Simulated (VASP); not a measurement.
# LiF (Griceite): the relaxed cell at several levels

Which functional gives the lattice of LiF (Griceite) as experiment finds it, and is a dearer one worth its cost? The levels: LDA, PBE, r2SCAN, PBE + D3(BJ), r2SCAN + rVV10, AM05, SCAN and PBE + D4. LASPH is on for some levels and off for others; the table marks which. The start is a cell from a database of measured crystal structures.

Calculated with VASP 6.6.1; LDA; plane waves and PAW (Li_sv, F), in the first sound run; inputs show where later runs differ.

This is a report of a sequence of runs, with most program output left out.

### Step 1. Starting point

Before any relaxation, the start is as follows. It takes space group Fm-3m (No. 225, cubic). The conventional cell has a = 4.028 Å, b = 4.028 Å, c = 4.028 Å, α = 90.00°, β = 90.00°, γ = 90.00°. Li has 6 F at 2.01 Å nearest. F has 6 Li at 2.01 Å nearest. Farther neighbours and most contacts between anions are not listed.

As a file:

```cif
data_structure
_symmetry_space_group_name_H-M 'Fm-3m'
_symmetry_Int_Tables_number 225
_cell_length_a 4.0280
_cell_length_b 4.0280
_cell_length_c 4.0280
_cell_angle_alpha 90.000
_cell_angle_beta 90.000
_cell_angle_gamma 90.000
_cell_volume 65.35
loop_
_atom_site_label
_atom_site_type_symbol
_atom_site_symmetry_multiplicity
_atom_site_Wyckoff_symbol
_atom_site_fract_x
_atom_site_fract_y
_atom_site_fract_z
_atom_site_occupancy
Li1 Li 4 a 0.00000 0.00000 0.00000 1
F1 F 4 b 0.50000 0.00000 0.00000 1
```

### Step 2. Relaxation with LDA

The start need not lie at this functional's minimum. ISIF = 3 frees volume, shape and positions, and EDIFFG sets the threshold on forces and stress at which the search stops. LDA, the lowest rung, knows the local density alone.

The input, INCAR:

```
SYSTEM = LiF
PREC = Accurate
ENCUT = 700
EDIFF = 1E-06
NELM = 100
ISMEAR = -1
SIGMA = 0.05
LREAL = .FALSE.
ALGO = Normal
GGA = CA
NBANDS = 11
LORBIT = 11
LWAVE = .FALSE.
LCHARG = .FALSE.
KPAR = 2
IBRION = 2
NSW = 60
ISIF = 3
EDIFFG = -0.01
```

The input, POSCAR:

```
LiF
1.0
    0.0000000000      2.0140000000      2.0140000000
    2.0140000000      0.0000000000      2.0140000000
    2.0140000000      2.0140000000      0.0000000000
Li F
1 1
Direct
    0.0000000000      0.0000000000      0.0000000000
    0.5000000000      0.5000000000      0.5000000000
```

The input, KPOINTS:

```
Automatic mesh
0
Gamma
11 11 11
0 0 0
```

The projector-augmented-wave data sets are Li_sv and F (PBE family, release 64).

Run with:

```console
mpirun -np 2 vasp_std
```

The job ended after 10 s (2 MPI ranks of Intel Xeon 6975P-C (Granite Rapids), shared host; peak memory 0.26 GiB).

The gap is read on the k-mesh alone, so it is an upper bound where the band edges lie off the mesh. The PAW data sets were made with PBE, though LDA sets exist; this is a small mismatch. After so large a change of volume the plane waves of the start cell no longer fit, so the final stress carries a basis-set error. The run keeps the 48 symmetry operations of its start, so it cannot find a distortion of lower symmetry.

The steps of the relaxation:

```csv
step,energy less that of the first step (eV),largest force (eV/Å),pressure (GPa),volume (Å³)
1,0.0000,0.0000,-6.68,16.34
2,-0.0252,0.0000,-3.34,15.55
3,-0.0318,0.0000,-0.43,15.00
4,-0.0319,0.0000,0.01,14.93
```

```csv
"conventional cell, symmetrised",before,after,change
a (Å),4.028,3.908,-3.0 %
b (Å),4.028,3.908,-3.0 %
c (Å),4.028,3.908,-3.0 %
volume (Å³/atom),8.17,7.46,-8.6 %
```

The relaxed structure:

```xyz
2
Lattice="0.0000 1.9542 1.9542 1.9542 0.0000 1.9542 1.9542 1.9542 0.0000" Properties=species:S:1:pos:R:3 pbc="T T T"
Li    0.0000    0.0000    0.0000
F     1.9542    1.9542    1.9542
```

Numbers from this step:

* electrons: 10
* bands: 11
* irreducible k-points: 56
* symmetry operations: 48
* free energy (TOTEN): -10.54 eV
* Fermi energy: 0.3461 eV
* pressure: 0.007598 GPa
* metallic: no
* valence top at k: -0.09091, 0.09091, 0
* conduction bottom at k: 0, 0, 0
* least direct gap at k: 0, 0, 0
* SCF cycles over all ionic steps: 30
* gap on the k-mesh: 9.697 eV
* least direct gap on the k-mesh: 9.697 eV

It ends with forces that vanish by symmetry and a pressure of 0.01 GPa. The volume lies -8.6 % from that of the database's start, which holds the thermal and zero-point expansion of its experiment. LDA is known to overbind. The conventional cell has a = 3.908 Å.

### Step 3. Relaxation with PBE

This step: PBE; plane waves and PAW (Li_sv, F) (VASP 6.6.1).

PBE, the usual starting point, adds the gradient of the density.

Changes to INCAR since step 2:

```diff
@@ -9,3 +9,3 @@
 ALGO = Normal
-GGA = CA
+GGA = PE
 NBANDS = 11
```

POSCAR is that of step 2.

KPOINTS is that of step 2.

Run with:

```console
mpirun -np 2 vasp_std
```

Wall time 8.4 s (2 MPI ranks); peak memory 0.28 GiB; 16 s of CPU time.

Step by step:

```csv
step,energy less that of the first step (eV),largest force (eV/Å),pressure (GPa),volume (Å³)
1,0.0000,0.0000,1.19,16.34
2,-0.0008,0.0000,0.58,16.48
3,-0.0010,0.0000,-0.03,16.62
```

```csv
"conventional cell, symmetrised",before,after,change
a (Å),4.028,4.051,+0.6 %
b (Å),4.028,4.051,+0.6 %
c (Å),4.028,4.051,+0.6 %
volume (Å³/atom),8.17,8.31,+1.7 %
```

The relaxed structure:

```xyz
2
Lattice="0.0000 2.0256 2.0256 2.0256 0.0000 2.0256 2.0256 2.0256 0.0000" Properties=species:S:1:pos:R:3 pbc="T T T"
Li    0.0000    0.0000    0.0000
F     2.0256    2.0256    2.0256
```

This step gave:

| Property | Result |
| --- | --- |
| free energy (TOTEN) | -9.644 eV |
| Fermi energy | -0.0413 eV |
| pressure | -0.03042 GPa |
| valence top at k | 0, 0, 0 |
| SCF cycles over all ionic steps | 22 |
| gap on the k-mesh | 8.930 eV |
| least direct gap on the k-mesh | 8.930 eV |

It ends at 8.311 Å³/atom, +1.7 % from the start, with -0.03 GPa left. The conventional cell has a = 4.051 Å.

### Step 4. Relaxation with r2SCAN

This step: r2SCAN; plane waves and PAW (Li_sv, F) (VASP 6.6.1).

r2SCAN adds the kinetic-energy density, costs more than a GGA and is run with LASPH.

Changes to INCAR since step 3:

```diff
@@ -9,3 +9,4 @@
 ALGO = Normal
-GGA = PE
+METAGGA = R2SCAN
+LASPH = .TRUE.
 NBANDS = 11
```

POSCAR is that of step 3.

KPOINTS is that of step 3.

Run with:

```console
mpirun -np 2 vasp_std
```

It took 59 s on 2 MPI ranks; peak memory 0.31 GiB; 1.9 min of CPU time.

The PAW data sets were made with PBE, which is usual practice but a small mismatch for other functionals.

The steps of the relaxation:

```csv
step,energy less that of the first step (eV),largest force (eV/Å),pressure (GPa),volume (Å³)
1,0.0000,0.0000,-2.92,16.34
2,-0.0048,0.0000,-1.29,15.99
3,-0.0058,0.0000,-0.46,15.81
4,-0.0049,0.0000,1.32,15.44
5,-0.0060,0.0000,-0.01,15.71
```

```csv
"conventional cell, symmetrised",before,after,change
a (Å),4.028,3.976,-1.3 %
b (Å),4.028,3.976,-1.3 %
c (Å),4.028,3.976,-1.3 %
volume (Å³/atom),8.17,7.86,-3.8 %
```

Final coordinates:

```cif
data_structure
_symmetry_space_group_name_H-M 'P 1'
_symmetry_Int_Tables_number 1
_cell_length_a 2.8113
_cell_length_b 2.8113
_cell_length_c 2.8113
_cell_angle_alpha 60.000
_cell_angle_beta 60.000
_cell_angle_gamma 60.000
_cell_volume 15.71
loop_
_atom_site_label
_atom_site_type_symbol
_atom_site_fract_x
_atom_site_fract_y
_atom_site_fract_z
_atom_site_occupancy
Li1 Li 0.00000 0.00000 0.00000 1
F2 F 0.50000 0.50000 0.50000 1
```

It ends at 7.856 Å³/atom, -3.8 % from the start, with -0.01 GPa left. The conventional cell has a = 3.976 Å.

### Step 5. Relaxation with PBE + D3(BJ)

This step: PBE with D3(BJ); plane waves and PAW (Li_sv, F) (VASP 6.6.1).

A dispersion term adds the long-range attraction that semilocal functionals lack. D3 with Becke-Johnson damping keeps a finite attraction at short range.

Changes to INCAR since step 4:

```diff
@@ -9,4 +9,4 @@
 ALGO = Normal
-METAGGA = R2SCAN
-LASPH = .TRUE.
+GGA = PE
+IVDW = 12
 NBANDS = 11
```

POSCAR is that of step 4.

KPOINTS is that of step 4.

Run with:

```console
mpirun -np 2 vasp_std
```

It took 9 s on 2 MPI ranks; peak memory 0.31 GiB; 17 s of CPU time.

Relaxation path:

```csv
step,energy less that of the first step (eV),largest force (eV/Å),pressure (GPa),volume (Å³)
1,0.0000,0.0000,-2.42,16.34
2,-0.0032,0.0000,-1.10,16.05
3,-0.0040,0.0000,-0.03,15.82
```

```csv
"conventional cell, symmetrised",before,after,change
a (Å),4.028,3.985,-1.1 %
b (Å),4.028,3.985,-1.1 %
c (Å),4.028,3.985,-1.1 %
volume (Å³/atom),8.17,7.91,-3.2 %
```

The relaxed structure:

```cif
data_structure
_symmetry_space_group_name_H-M 'P 1'
_symmetry_Int_Tables_number 1
_cell_length_a 2.8177
_cell_length_b 2.8177
_cell_length_c 2.8177
_cell_angle_alpha 60.000
_cell_angle_beta 60.000
_cell_angle_gamma 60.000
_cell_volume 15.82
loop_
_atom_site_label
_atom_site_type_symbol
_atom_site_fract_x
_atom_site_fract_y
_atom_site_fract_z
_atom_site_occupancy
Li1 Li 0.00000 0.00000 0.00000 1
F2 F 0.50000 0.50000 0.50000 1
```

It ends at 7.909 Å³/atom, -3.2 % from the start, with -0.03 GPa left. The conventional cell has a = 3.985 Å. Against plain PBE, the dispersion term moves a by -1.6 %.

### Step 6. Relaxation with r2SCAN + rVV10

This step: r2SCAN with rVV10; plane waves and PAW (Li_sv, F) (VASP 6.6.1).

LUSE_VDW switches on a nonlocal correlation term for dispersion.

Changes to INCAR since step 5:

```diff
@@ -9,4 +9,8 @@
 ALGO = Normal
-GGA = PE
-IVDW = 12
+METAGGA = R2SCAN
+LUSE_VDW = .TRUE.
+IVDW_NL = 2
+BPARAM = 11.95
+CPARAM = 0.0093
+LASPH = .TRUE.
 NBANDS = 11
```

POSCAR is that of step 5.

KPOINTS is that of step 5.

Run with:

```console
mpirun -np 2 vasp_std
```

Run time: 1.8 min. Hardware: 2 MPI ranks; peak memory 0.51 GiB.

It ends at 7.750 Å³/atom, -5.1 % from the start, with 0.01 GPa left. The conventional cell has a = 3.958 Å. Against plain r2SCAN, the dispersion term moves a by -0.4 %.

### Step 7. Relaxation with AM05

This step: AM05; plane waves and PAW (Li_sv, F) (VASP 6.6.1).

AM05 is built from the electron gas and the surface model, and does well on lattice constants.

Changes to INCAR since step 6:

```diff
@@ -9,8 +9,3 @@
 ALGO = Normal
-METAGGA = R2SCAN
-LUSE_VDW = .TRUE.
-IVDW_NL = 2
-BPARAM = 11.95
-CPARAM = 0.0093
-LASPH = .TRUE.
+GGA = AM
 NBANDS = 11
```

POSCAR is that of step 6.

KPOINTS is that of step 6.

Run with:

```console
mpirun -np 2 vasp_std
```

The job ended after 5.4 s (2 MPI ranks; peak memory 0.28 GiB).

It ends at 8.169 Å³/atom, under 0.05 % from the start, with -0.04 GPa left. The conventional cell has a = 4.028 Å.

### Step 8. Relaxation with SCAN

This step: SCAN; plane waves and PAW (Li_sv, F) (VASP 6.6.1).

SCAN adds the kinetic-energy density; it is numerically more delicate than r2SCAN.

Changes to INCAR since step 7:

```diff
@@ -9,3 +9,4 @@
 ALGO = Normal
-GGA = AM
+METAGGA = SCAN
+LASPH = .TRUE.
 NBANDS = 11
```

POSCAR is that of step 7.

KPOINTS is that of step 7.

Run with:

```console
mpirun -np 2 vasp_std
```

Wall time 60 s (2 MPI ranks); peak memory 0.3 GiB; 2 min of CPU time.

It ends at 7.750 Å³/atom, -5.1 % from the start, with 0.14 GPa left. The conventional cell has a = 3.958 Å.

### Step 9. Relaxation with PBE + D4

This step: PBE with D4; plane waves and PAW (Li_sv, F) (VASP 6.6.1).

D4 lets the coefficients depend on atomic charges too.

Changes to INCAR since step 8:

```diff
@@ -9,4 +9,4 @@
 ALGO = Normal
-METAGGA = SCAN
-LASPH = .TRUE.
+GGA = PE
+IVDW = 13
 NBANDS = 11
```

POSCAR is that of step 8.

KPOINTS is that of step 8.

Run with:

```console
mpirun -np 2 vasp_std
```

Wall time 5.6 s (2 MPI ranks); peak memory 0.28 GiB.

It ends at 8.169 Å³/atom, under 0.05 % from the start, with -0.05 GPa left. The conventional cell has a = 4.028 Å. Against plain PBE, the dispersion term moves a by -0.6 %.

### Step 10. The cells as a table

This step: relaxed cells at several levels; plane waves and PAW (VASP 6.6.1).

No new run; the numbers come from the runs before.

Lengths are those of the conventional cell; cost is the wall time of each run, as given at its step, times its ranks, without the set-up around it; LASPH differs between rows, which moves results and costs too. Results by level, by row:

```csv
level,volume (Å³/atom),change from the start (%),a (Å),cost (core minutes),LASPH
LDA,7.46,-8.6,3.908,0.34,off
PBE,8.31,1.7,4.051,0.28,off
r2SCAN,7.86,-3.8,3.976,1.97,on
PBE + D3(BJ),7.91,-3.2,3.985,0.3,off
r2SCAN + rVV10,7.75,-5.1,3.958,3.53,on
AM05,8.17,0,4.028,0.18,off
SCAN,7.75,-5.1,3.958,2,on
PBE + D4,8.17,0,4.028,0.187,off
```

### Step 11. Outcome

```yaml
volume_lda: 7.463 Å³/atom
volume_pbe: 8.311 Å³/atom
volume_r2scan: 7.856 Å³/atom
volume_pbe_d3_bj: 7.909 Å³/atom
volume_r2scan_rvv10: 7.750 Å³/atom
volume_am05: 8.169 Å³/atom
volume_scan: 7.750 Å³/atom
volume_pbe_d4: 8.169 Å³/atom
```

What this shows: For LiF (Griceite) the levels give volumes between 7.463 Å³/atom (LDA) and 8.311 Å³/atom (PBE), a spread of 11.4 %, while the cost of the finished runs spans a factor of 20. Against the volume of the start, a cell from experiment, AM05 and PBE + D4 come nearest (under 0.05 %) and LDA lies farthest (-8.6 %); thermal expansion is in that cell alone. Within 2 % of it: PBE, AM05 and PBE + D4. The costs hold the number of ionic steps as well as the price of the functional. Adding D3(BJ) to PBE changes the volume by -4.8 % (a by -1.6 %). Adding rVV10 to r2SCAN changes the volume by -1.3 % (a by -0.4 %). Adding D4 to PBE changes the volume by -1.7 % (a by -0.6 %). Within 0.02 Å all end in space group Fm-3m; the runs can't lower the symmetry of the start. LASPH is on for some levels and off for others, so differences between them are not the functional's alone. Each is a single relaxation on the plane waves of the start cell, so larger changes of volume carry a basis-set error that was not tested here. Zero-point and thermal expansion are not included.

[Lines on the potential files, build, host, timing and source positions are cut from VASP's logs without a mark.]

[Logs are printed without paths, hosts, clocks, repeated set-up lines and the standing remarks that a program may print on its own settings, such as how far it seeks lower states.]

[Hosts, paths, dates, database ids (printed as entryN), source tags and the programs' standing remarks are cut or masked in the printed files.]

[A measured line is paired with the nearest computed mode of its activity, which favours agreement.]

[In band tables of VASP the shares of atoms and orbitals are scaled to a sum of 1 inside the atoms' spheres.]
